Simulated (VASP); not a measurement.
# ScGa3 (ae) (Pm-3m) in VASP: a series of runs

Runs on ScGa3 (ae). Level: PBEsol. Tasks: single point, relaxation of cell and atoms.

All numbers are computed with VASP 6.6.1; they aren't measurements. Logs are shortened: lines on timing, memory, paths and dates and some standing lists are left out, and cuts for length are marked.

### Step 1. The structure

It takes space group Pm-3m (No. 221, cubic). Conventional cell: a = 4.049 Å, b = 4.049 Å, c = 4.049 Å, α = 90.00°, β = 90.00°, γ = 90.00°. Around Sc (site symmetry m-3m) lie 12 Ga at 2.86 Å. Around Ga (site symmetry 4/mmm) lie 4 Sc at 2.86 Å and 8 Ga at 2.86 Å.

### Step 2. Single point, PBEsol

File INCAR:

```
SYSTEM = ScGa3
ALGO     = Normal         ! electronic algorithm
EDIFF    = 1E-6           ! SCF threshold, eV
ENCUT    = 520            ! plane-wave cutoff, eV
GGA      = PS             ! functional
ISIF     = 2              ! what is computed and relaxed
ISMEAR   = 0              ! smearing method
LASPH    = .True.         ! aspherical terms in the spheres
LCHARG   = .True.         ! write CHGCAR
LELF     = .True.         ! ELF
LREAL    = .False.        ! projectors in reciprocal space
LVHAR    = .True.       
LWAVE    = .False.        ! write WAVECAR
NBANDS   = 33             ! bands
NELM     = 100            ! most SCF steps
PREC     = Accurate       ! precision mode
SIGMA    = 0.1            ! smearing width, eV
```

File KPOINTS:

```
k-points
0
Gamma
  10 10 10
  0 0 0
```

File POSCAR:

```
ScGa3
1.0
    4.0492401546      0.0000000000      0.0000000000
    0.0000000000      4.0492401546      0.0000000000
    0.0000000000      0.0000000000      4.0492401546
Sc Ga
1 3
Direct
    0.0000000000      0.0000000000      0.0000000000
    0.0000000000      0.5000000000      0.5000000000
    0.5000000000      0.0000000000      0.5000000000
    0.5000000000      0.5000000000      0.0000000000
```

Potentials or basis: VASP PAW PBE potentials, release 64 (Sc_sv, Ga_d).

On the command line:

```bash
$ cat potpaw_PBE.64/Sc_sv/POTCAR potpaw_PBE.64/Ga_d/POTCAR > POTCAR
$ mpirun -np 1 vasp_std > vasp.out
```

OUTCAR:

```text
SYSTEM = ScGa3
   EDIFF = 1E-6
   ENCUT = 520
   GGA = PS
   ISIF = 2
   ISMEAR = 0
   LASPH = .True.
   LREAL = .False.
   NELM = 100
   PREC = Accurate

 ion  position               nearest neighbor table
   1  0.000  0.000  0.000-   2 2.86   3 2.86   4 2.86   2 2.86   3 2.86   2 2.86   4 2.86   2 2.86
                             3 2.86   4 2.86   3 2.86   4 2.86
   2  0.000  0.500  0.500-   1 2.86   3 2.86   4 2.86   1 2.86   4 2.86   1 2.86   3 2.86   1 2.86
                             3 2.86   4 2.86   4 2.86   3 2.86
   3  0.500  0.000  0.500-   1 2.86   2 2.86   4 2.86   1 2.86   4 2.86   2 2.86   4 2.86   4 2.86
                             1 2.86   2 2.86   1 2.86   2 2.86
   4  0.500  0.500  0.000-   1 2.86   2 2.86   3 2.86   2 2.86   3 2.86   1 2.86   3 2.86   3 2.86
                             1 2.86   2 2.86   2 2.86   1 2.86

  LATTYP: Found a simple cubic cell.
 ALAT       =     4.0492401546

  Lattice vectors:

 A1 = (   4.0492401546,   0.0000000000,   0.0000000000)
 A2 = (   0.0000000000,   4.0492401546,   0.0000000000)
 A3 = (   0.0000000000,   0.0000000000,   4.0492401546)

Analysis of symmetry for initial positions (statically):
=====================================================================
 Subroutine PRICEL returns:
 Original cell was already a primitive cell.

 Routine SETGRP: Setting up the symmetry group for a
 simple cubic supercell.

 Subroutine GETGRP returns: Found 48 space group operations
 (whereof 48 operations were pure point group operations)
 out of a pool of 48 trial point group operations.

The static configuration has the point symmetry O_h .

Analysis of symmetry for dynamics (positions and initial velocities):
=====================================================================
 Subroutine PRICEL returns:
 Original cell was already a primitive cell.

 Routine SETGRP: Setting up the symmetry group for a
 simple cubic supercell.

 Subroutine GETGRP returns: Found 48 space group operations
 (whereof 48 operations were pure point group operations)
 out of a pool of 48 trial point group operations.

The dynamic configuration has the point symmetry O_h .

 Subroutine INISYM returns: Found 48 space group operations
 (whereof 48 operations are pure point group operations),
 and found     1 'primitive' translations

----------------------------------------------------------------------------------------

                                     Primitive cell

  volume of cell :      66.3927

  direct lattice vectors                    reciprocal lattice vectors
     4.049240155  0.000000000  0.000000000     0.246959914  0.000000000  0.000000000
     0.000000000  4.049240155  0.000000000     0.000000000  0.246959914  0.000000000
     0.000000000  0.000000000  4.049240155     0.000000000  0.000000000  0.246959914

  length of vectors
     4.049240155  4.049240155  4.049240155     0.246959914  0.246959914  0.246959914

  position of ions in fractional coordinates (direct lattice)
     0.000000000  0.000000000  0.000000000
     0.000000000  0.500000000  0.500000000
     0.500000000  0.000000000  0.500000000
     0.500000000  0.500000000  0.000000000

  ion indices of the primitive-cell ions
   primitive index   ion index
                 1           1
                 2           2
                 3           3
                 4           4

----------------------------------------------------------------------------------------

 KPOINTS: k-points

Automatic generation of k-mesh.
 Grid dimensions read from file:
 generate k-points for:   10   10   10

 Generating k-lattice:

  Cartesian coordinates                     Fractional coordinates (reciprocal lattice)
     0.024695991  0.000000000  0.000000000     0.100000000  0.000000000  0.000000000
     0.000000000  0.024695991  0.000000000     0.000000000  0.100000000  0.000000000
     0.000000000  0.000000000  0.024695991     0.000000000  0.000000000  0.100000000

  Length of vectors
     0.024695991  0.024695991  0.024695991

  Shift w.r.t. Gamma in fractional coordinates (k-lattice)
     0.000000000  0.000000000  0.000000000

 Subroutine IBZKPT returns following result:
 ===========================================

 Found     56 irreducible k-points:

 Following reciprocal coordinates:
            Coordinates               Weight
  0.000000  0.000000  0.000000      1.000000
  0.100000  0.000000  0.000000      6.000000
  0.200000  0.000000  0.000000      6.000000
  0.300000  0.000000  0.000000      6.000000
  0.400000  0.000000  0.000000      6.000000
  0.500000  0.000000  0.000000      3.000000
[... 16 lines left out ...]
  0.200000  0.100000  0.100000     24.000000
  0.300000  0.100000  0.100000     24.000000
 [... further k-points ...]
   k-points           NKPTS =     56   k-points in BZ     NKDIM =     56   number of bands    NBANDS=     33
   number of dos      NEDOS =    301   number of ions     NIONS =      4
   total plane-waves  NPLWV =  27000
   dimension x,y,z NGX =    30 NGY =   30 NGZ =   30
   dimension x,y,z NGXF=    60 NGYF=   60 NGZF=   60
   ions per type =               1   3
   NGX,Y,Z   is equivalent  to a cutoff of  12.32, 12.32, 12.32 a.u.
   NGXF,Y,Z  is equivalent  to a cutoff of  24.63, 24.63, 24.63 a.u.
 SYSTEM =  ScGa3
   PREC   = accura    normal or accurate (medium, high low for compatibility)
   ISTART =      0    job   : 0-new  1-cont  2-samecut
   ICHARG =      2    charge: 1-file 2-atom 10-const
   ISPIN  =      1    spin polarized calculation?
   LNONCOLLINEAR =      F non collinear calculations
   LSORBIT =      F    spin-orbit coupling
   LASPH  =      T    aspherical Exc in radial PAW
   ENCUT  =  520.0 eV  38.22 Ry    6.18 a.u.   7.53  7.53  7.53*2*pi/ulx,y,z
   NELM   =    100;   NELMIN=  2; NELMDL= -5     # of ELM steps
   EDIFF  = 0.1E-05   stopping-criterion for ELM
   LREAL  =      F    real-space projection
   EDIFFG = 0.1E-04   stopping-criterion for IOM
   NSW    =      0    number of steps for IOM
   IBRION =     -1    ionic relax: 0-MD 1-quasi-New 2-CG
   NFREE  =      0    steps in history (QN), initial steepest desc. (CG)
   ISIF   =      2    stress and relaxation
   ISYM   =      2    0-nonsym 1-usesym 2-fastsym
   POTIM  = 0.5000    time-step for ionic-motion
   TEBEG  =    0.0;   TEEND  =   0.0 temperature during run
   PSTRESS=    0.0 pullay stress
   NELECT =      50.0000    total number of electrons
   NUPDOWN=      -1.0000    fix difference up-down
   EMIN   =  10.00;   EMAX   =-10.00  energy-range for DOS
   EFERMI =   0.00;   METHOD = LEGACY
   ISMEAR =     0;   SIGMA  =   0.10  broadening in eV -4-tet -1-fermi 0-gaus
   EFERMI_NEDOS =   21; number of points for ismear=-14 and -15
   IALGO  =     38    algorithm
   IMIX   =      4    mixing-type and parameters
     AMIX     =   0.40;   BMIX     =  1.00
     AMIX_MAG =   1.60;   BMIX_MAG =  1.00
  volume/ion in A,a.u.               =      16.60       112.01
  Fermi-wavevector in a.u.,A,eV,Ry     =   1.489446  2.814644 30.183818  2.218448
  Thomas-Fermi vector in A             =   2.602353
   LORBIT       =      0    0 simple, 1 ext, 2 COOP (PROOUT), +10 PAW based schemes
   GGA     = PS    functional components
   LHFCALC =     F    Hartree Fock is set to
   AEXX    =    0.0000 exact exchange contribution
   IVDW    =     0    specifies the selected vdW correction
   LEPSILON=     F    determine dielectric tensor
   LRPA    =     F    only Hartree local field effects (RPA)
 non-spin polarized calculation
 Gauss-broadening in eV      SIGMA  =   0.10
  energy-cutoff  :      520.00
  volume of cell :       66.39
 maximum number of plane-waves:      1808
   NGX = 15   NGY = 15   NGZ = 15

 number of electron      50.0000063 magnetization

 Free energy of the ion-electron system (eV)
  ---------------------------------------------------
  ext. energy  EPLUGINS =         0.00000000
  ---------------------------------------------------
  free energy    TOTEN  =       -18.86771934 eV

  energy without entropy =      -18.86041728  energy(sigma->0) =      -18.86406831

 E-fermi :   6.6676     XC(G=0): -11.7976

 val. band max:        6.5924227431   @ k =   0.2000   0.1000   0.0000
 cond. band min:       6.6708865675   @ k =   0.5000   0.5000   0.1000
 fundamental gap:      0.0784638244
 Fermi energy:         6.6676064512

 k-point     1 :       0.0000    0.0000    0.0000
  band No.  band energies     occupation
      1     -42.3600      2.00000
      2     -21.1444      2.00000
      3     -21.1444      2.00000
      4     -21.1444      2.00000
      5      -8.5416      2.00000
      6      -8.5112      2.00000
[... 25 lines left out ...]
     32      11.7055      0.00000
     33      11.7055      0.00000

 k-point     2 :       0.1000    0.0000    0.0000
  band No.  band energies     occupation
      1     -42.3599      2.00000
      2     -21.1482      2.00000
      3     -21.1443      2.00000
      4     -21.1443      2.00000
      5      -8.5321      2.00000
      6      -8.5084      2.00000
[... 25 lines left out ...]
     32      11.8451      0.00000
     33      11.8528      0.00000

 k-point     3 :       0.2000    0.0000    0.0000
  band No.  band energies     occupation
      1     -42.3595      2.00000
      2     -21.1580      2.00000
      3     -21.1440      2.00000
      4     -21.1440      2.00000
      5      -8.5055      2.00000
      6      -8.5007      2.00000
[... 25 lines left out ...]
     32      11.9355      0.00000
     33      11.9377      0.00000

 k-point     4 :       0.3000    0.0000    0.0000
  band No.  band energies     occupation
      1     -42.3590      2.00000
      2     -21.1701      2.00000
      3     -21.1435      2.00000
      4     -21.1435      2.00000
      5      -8.4906      2.00000
      6      -8.4676      2.00000
[... 25 lines left out ...]
     32      11.4971      0.00000
     33      11.8868      0.00000

 k-point     5 :       0.4000    0.0000    0.0000
  band No.  band energies     occupation
      1     -42.3586      2.00000
      2     -21.1799      2.00000
      3     -21.1432      2.00000
      4     -21.1432      2.00000
      5      -8.4819      2.00000
      6      -8.4300      2.00000
[... 604 lines left out ...]
 k-point    22 :       0.1000    0.1000    0.1000
  band No.  band energies     occupation
      1     -42.3596      2.00000
      2     -21.1487      2.00000
      3     -21.1474      2.00000
      4     -21.1474      2.00000
      5      -8.5176      2.00000
      6      -8.4916      2.00000
[... 25 lines left out ...]
     32      12.0192      0.00000
     33      12.4375      0.00000

 k-point    23 :       0.2000    0.1000    0.1000
  band No.  band energies     occupation
      1     -42.3592      2.00000
      2     -21.1575      2.00000
      3     -21.1477      2.00000
      4     -21.1469      2.00000
      5      -8.4993      2.00000
      6      -8.4789      2.00000
[... 25 lines left out ...]
     32      12.1165      0.00000
     33      12.1446      0.00000

 k-point    24 :       0.3000    0.1000    0.1000
  band No.  band energies     occupation
      1     -42.3587      2.00000
      2     -21.1692      2.00000
      3     -21.1472      2.00000
      4     -21.1464      2.00000
      5      -8.4791      2.00000
      6      -8.4556      2.00000
[... 25 lines left out ...]
     32      11.6360      0.00000
     33      12.6469      0.00000

 [... further k-points ...]
[... 5 lines left out ...]
  --------------------------------------------------------------------------------------
  -------------------------------------------------------------------------------------
  Total        0.0711882      0.0711882      0.0711882     -0.0000000     -0.0000000      0.0000000
  in kB        1.7178998      1.7178998      1.7178998     -0.0000000     -0.0000000      0.0000000
  external PRESSURE =       1.7178998 kB  Pullay stress =       0.0000000 kB

 VOLUME and BASIS-vectors are now :
 -----------------------------------------------------------------------------
  energy-cutoff  :      520.00
  volume of cell :       66.39
      direct lattice vectors                 reciprocal lattice vectors
     4.049240155  0.000000000  0.000000000     0.246959914  0.000000000  0.000000000
     0.000000000  4.049240155  0.000000000     0.000000000  0.246959914  0.000000000
     0.000000000  0.000000000  4.049240155     0.000000000  0.000000000  0.246959914

 POSITION                                       TOTAL-FORCE (eV/Angst)
 -----------------------------------------------------------------------------------
      0.00000      0.00000      0.00000         0.000000      0.000000      0.000000
      0.00000      2.02462      2.02462         0.000000      0.000000      0.000000
      2.02462      0.00000      2.02462         0.000000      0.000000      0.000000
      2.02462      2.02462      0.00000         0.000000      0.000000      0.000000
 -----------------------------------------------------------------------------------
    total drift:                                0.000000      0.000000     -0.000000

  FREE ENERGIE OF THE ION-ELECTRON SYSTEM (eV)
  ---------------------------------------------------
  free  energy   TOTEN  =       -18.8677193386 eV

  energy  without entropy=      -18.8604172754  energy(sigma->0) =      -18.86406831
```

Wall time 58 s (1 thread of AMD EPYC 9R14 (Zen 4), shared host); peak memory 0.21 GiB.

What came out:

```
Free energy            : -18.8677 eV
Pressure               : 0.2 GPa
Band gap on the k mesh : none (metal or under the smearing width)
```

Caveat: the PAW data sets were made with another functional, which shifts forces and pressure a little.

### Step 3. Relaxation of cell and atoms, PBEsol

This run uses another cell than the first one, of 16.79 Å³/atom, 1.012 times its volume.

File INCAR:

```
ALGO = Normal
EDIFF = 1E-7
EDIFFG = -0.003
ENCUT = 600
GGA = PS
IBRION = 2
ISIF = 3
ISMEAR = 0
LASPH = True
LCHARG = False
LREAL = False
LWAVE = False
NELM = 100
NSW = 50
PREC = Accurate
SIGMA = 0.1
```

File KPOINTS:

```
k-points
0
Gamma
  10 10 10
```

File POSCAR:

```
ScGa3
1.0
    4.0647665761      0.0000000000      0.0000000000
    0.0000000000      4.0647665761      0.0000000000
    0.0000000000      0.0000000000      4.0647665761
Sc Ga
1 3
Direct
    0.0000000000      0.0000000000      0.0000000000
    0.0000000000      0.5000000000      0.5000000000
    0.5000000000      0.0000000000      0.5000000000
    0.5000000000      0.5000000000      0.0000000000
```

Potentials or basis: VASP PAW PBE potentials, release 64 (Sc_sv, Ga_d).

On the command line:

```bash
$ cat potpaw_PBE.64/Sc_sv/POTCAR potpaw_PBE.64/Ga_d/POTCAR > POTCAR
$ mpirun -np 1 vasp_std > vasp.out
```

It took 2.2 min on 1 thread of AMD EPYC 9R14 (Zen 4), shared host; peak memory 0.24 GiB.

It converged, with:

| Property | Result |
| --- | --- |
| Free energy | -18.8682 eV |
| Relaxed volume | 16.62 Å³/atom |
| Relaxed cell | a = 4.051 Å, b = 4.051 Å, c = 4.051 Å, α = 90.00°, β = 90.00°, γ = 90.00° |
| Space group after relaxing (to 0.05 Å) | Pm-3m (No. 221) |
| Energy gained by relaxing | 0.5 meV/atom |
| Ionic steps | 3 |
| Pressure after relaxing | 0.0 GPa |
| Band gap on the k mesh | none (metal or under the smearing width) |

Step by step:
```tsv
step	energy change (eV)	largest force (eV/Å)	pressure (GPa)	volume (Å³)
1	0.0000	0.0000	-0.87	67.16
2	-0.0018	0.0000	0.28	66.27
3	-0.0019	0.0000	-0.02	66.47
```

Final structure:
```
CELL_PARAMETERS angstrom
4.05084 0.00000 0.00000
0.00000 4.05084 0.00000
0.00000 0.00000 4.05084
ATOMIC_POSITIONS crystal
Sc 0.00000 0.00000 0.00000
Ga 0.00000 0.50000 0.50000
Ga 0.50000 0.00000 0.50000
Ga 0.50000 0.50000 0.00000
```

Levels at points of the mesh, in eV from the Fermi level:
| k point | band 22 | band 23 | band 24 | band 25 | band 26 | band 27 | band 28 | band 29 |
| --- | --- | --- | --- | --- | --- | --- | --- | --- |
| (0.00, 0.00, 0.00) | -3.23 | -2.08 | -2.08 | -2.08 | 1.74 | 1.74 | 1.74 | 3.04 |
| (0.50, 0.00, 0.00) | -1.79 | -1.79 | -1.31 | -1.17 | 1.45 | 1.45 | 1.85 | 1.92 |
| (0.50, 0.50, 0.00) | -6.63 | -4.54 | -0.52 | -0.52 | 1.35 | 1.97 | 2.30 | 2.31 |
| (0.50, 0.50, 0.50) | -5.77 | -4.74 | -3.19 | -3.19 | -3.19 | 2.39 | 2.57 | 2.57 |

Caveat: the PAW data sets were made with another functional, which shifts forces and pressure a little.

### Step 4. Single point, PBEsol

This run uses another cell than the first one, of 15.10 Å³/atom, 0.910 times its volume.

File INCAR:

```
SYSTEM = ScGa3
PREC = Accurate ; ENCUT = 520
EDIFF = 1E-6 ; ISMEAR = 0
SIGMA = 0.1 ; LREAL = .FALSE.
LASPH = .TRUE. ; NELM = 100
ALGO = Normal ; ISIF = 2
LWAVE = .FALSE. ; LCHARG = .FALSE.
GGA = PS ; NBANDS = 33
```

File KPOINTS:

```
regular mesh
0
G
  10 10 10
  0 0 0
```

File POSCAR:

```
ScGa3
1.0
    3.9239247090      0.0000000000      0.0000000000
    0.0000000000      3.9239247090      0.0000000000
    0.0000000000      0.0000000000      3.9239247090
Sc Ga
1 3
Direct
    0.0000000000      0.0000000000      0.0000000000
    0.0000000000      0.5000000000      0.5000000000
    0.5000000000      0.0000000000      0.5000000000
    0.5000000000      0.5000000000      0.0000000000
```

On the command line:

```bash
$ cat potpaw_PBE.64/Sc_sv/POTCAR potpaw_PBE.64/Ga_d/POTCAR > POTCAR
$ mpirun -np 1 vasp_std > vasp.out
```

Wall time 56 s (1 thread of AMD EPYC 9R14 (Zen 4), shared host); peak memory 0.2 GiB.

It converged, with:

| Quantity | Value |
| --- | --- |
| Free energy | -18.6947 eV |
| Pressure | 9.8 GPa |
| Band gap on the k mesh | none (metal or under the smearing width) |

Levels at points of the mesh, in eV from the Fermi level:
```tsv
k point	band 23	band 24	band 25	band 26	band 27	band 28
(0.00, 0.00, 0.00)	-2.32	-2.32	-2.32	1.87	1.87	1.87
(0.50, 0.00, 0.00)	-2.07	-1.56	-0.81	1.55	1.55	1.99
(0.50, 0.50, 0.00)	-4.93	-0.67	-0.67	1.41	1.98	2.51
(0.50, 0.50, 0.50)	-5.33	-3.45	-3.45	-3.45	2.82	2.82
```

Caveat: the PAW data sets were made with another functional, which shifts forces and pressure a little.

### Step 5. Overview

```csv
task,cell,cutoff (eV),gap on the mesh (eV),pressure (GPa)
single point,"Pm-3m, 16.6 Å³/atom",520,none,0.2
relaxation of cell and atoms,relaxed,600,none,0.0
single point,"Pm-3m, 15.1 Å³/atom",520,none,9.8
```

Alike in all rows: level PBEsol; potentials or basis VASP PAW PBE potentials, release 64 (Sc_sv, Ga_d); no spin polarisation; k mesh 10 × 10 × 10; smearing gaussian 0.1 eV.

Caveats: the PAW data sets were made with another functional, which shifts forces and pressure a little.

Absolute energies hang on the potentials; compare differences alone.
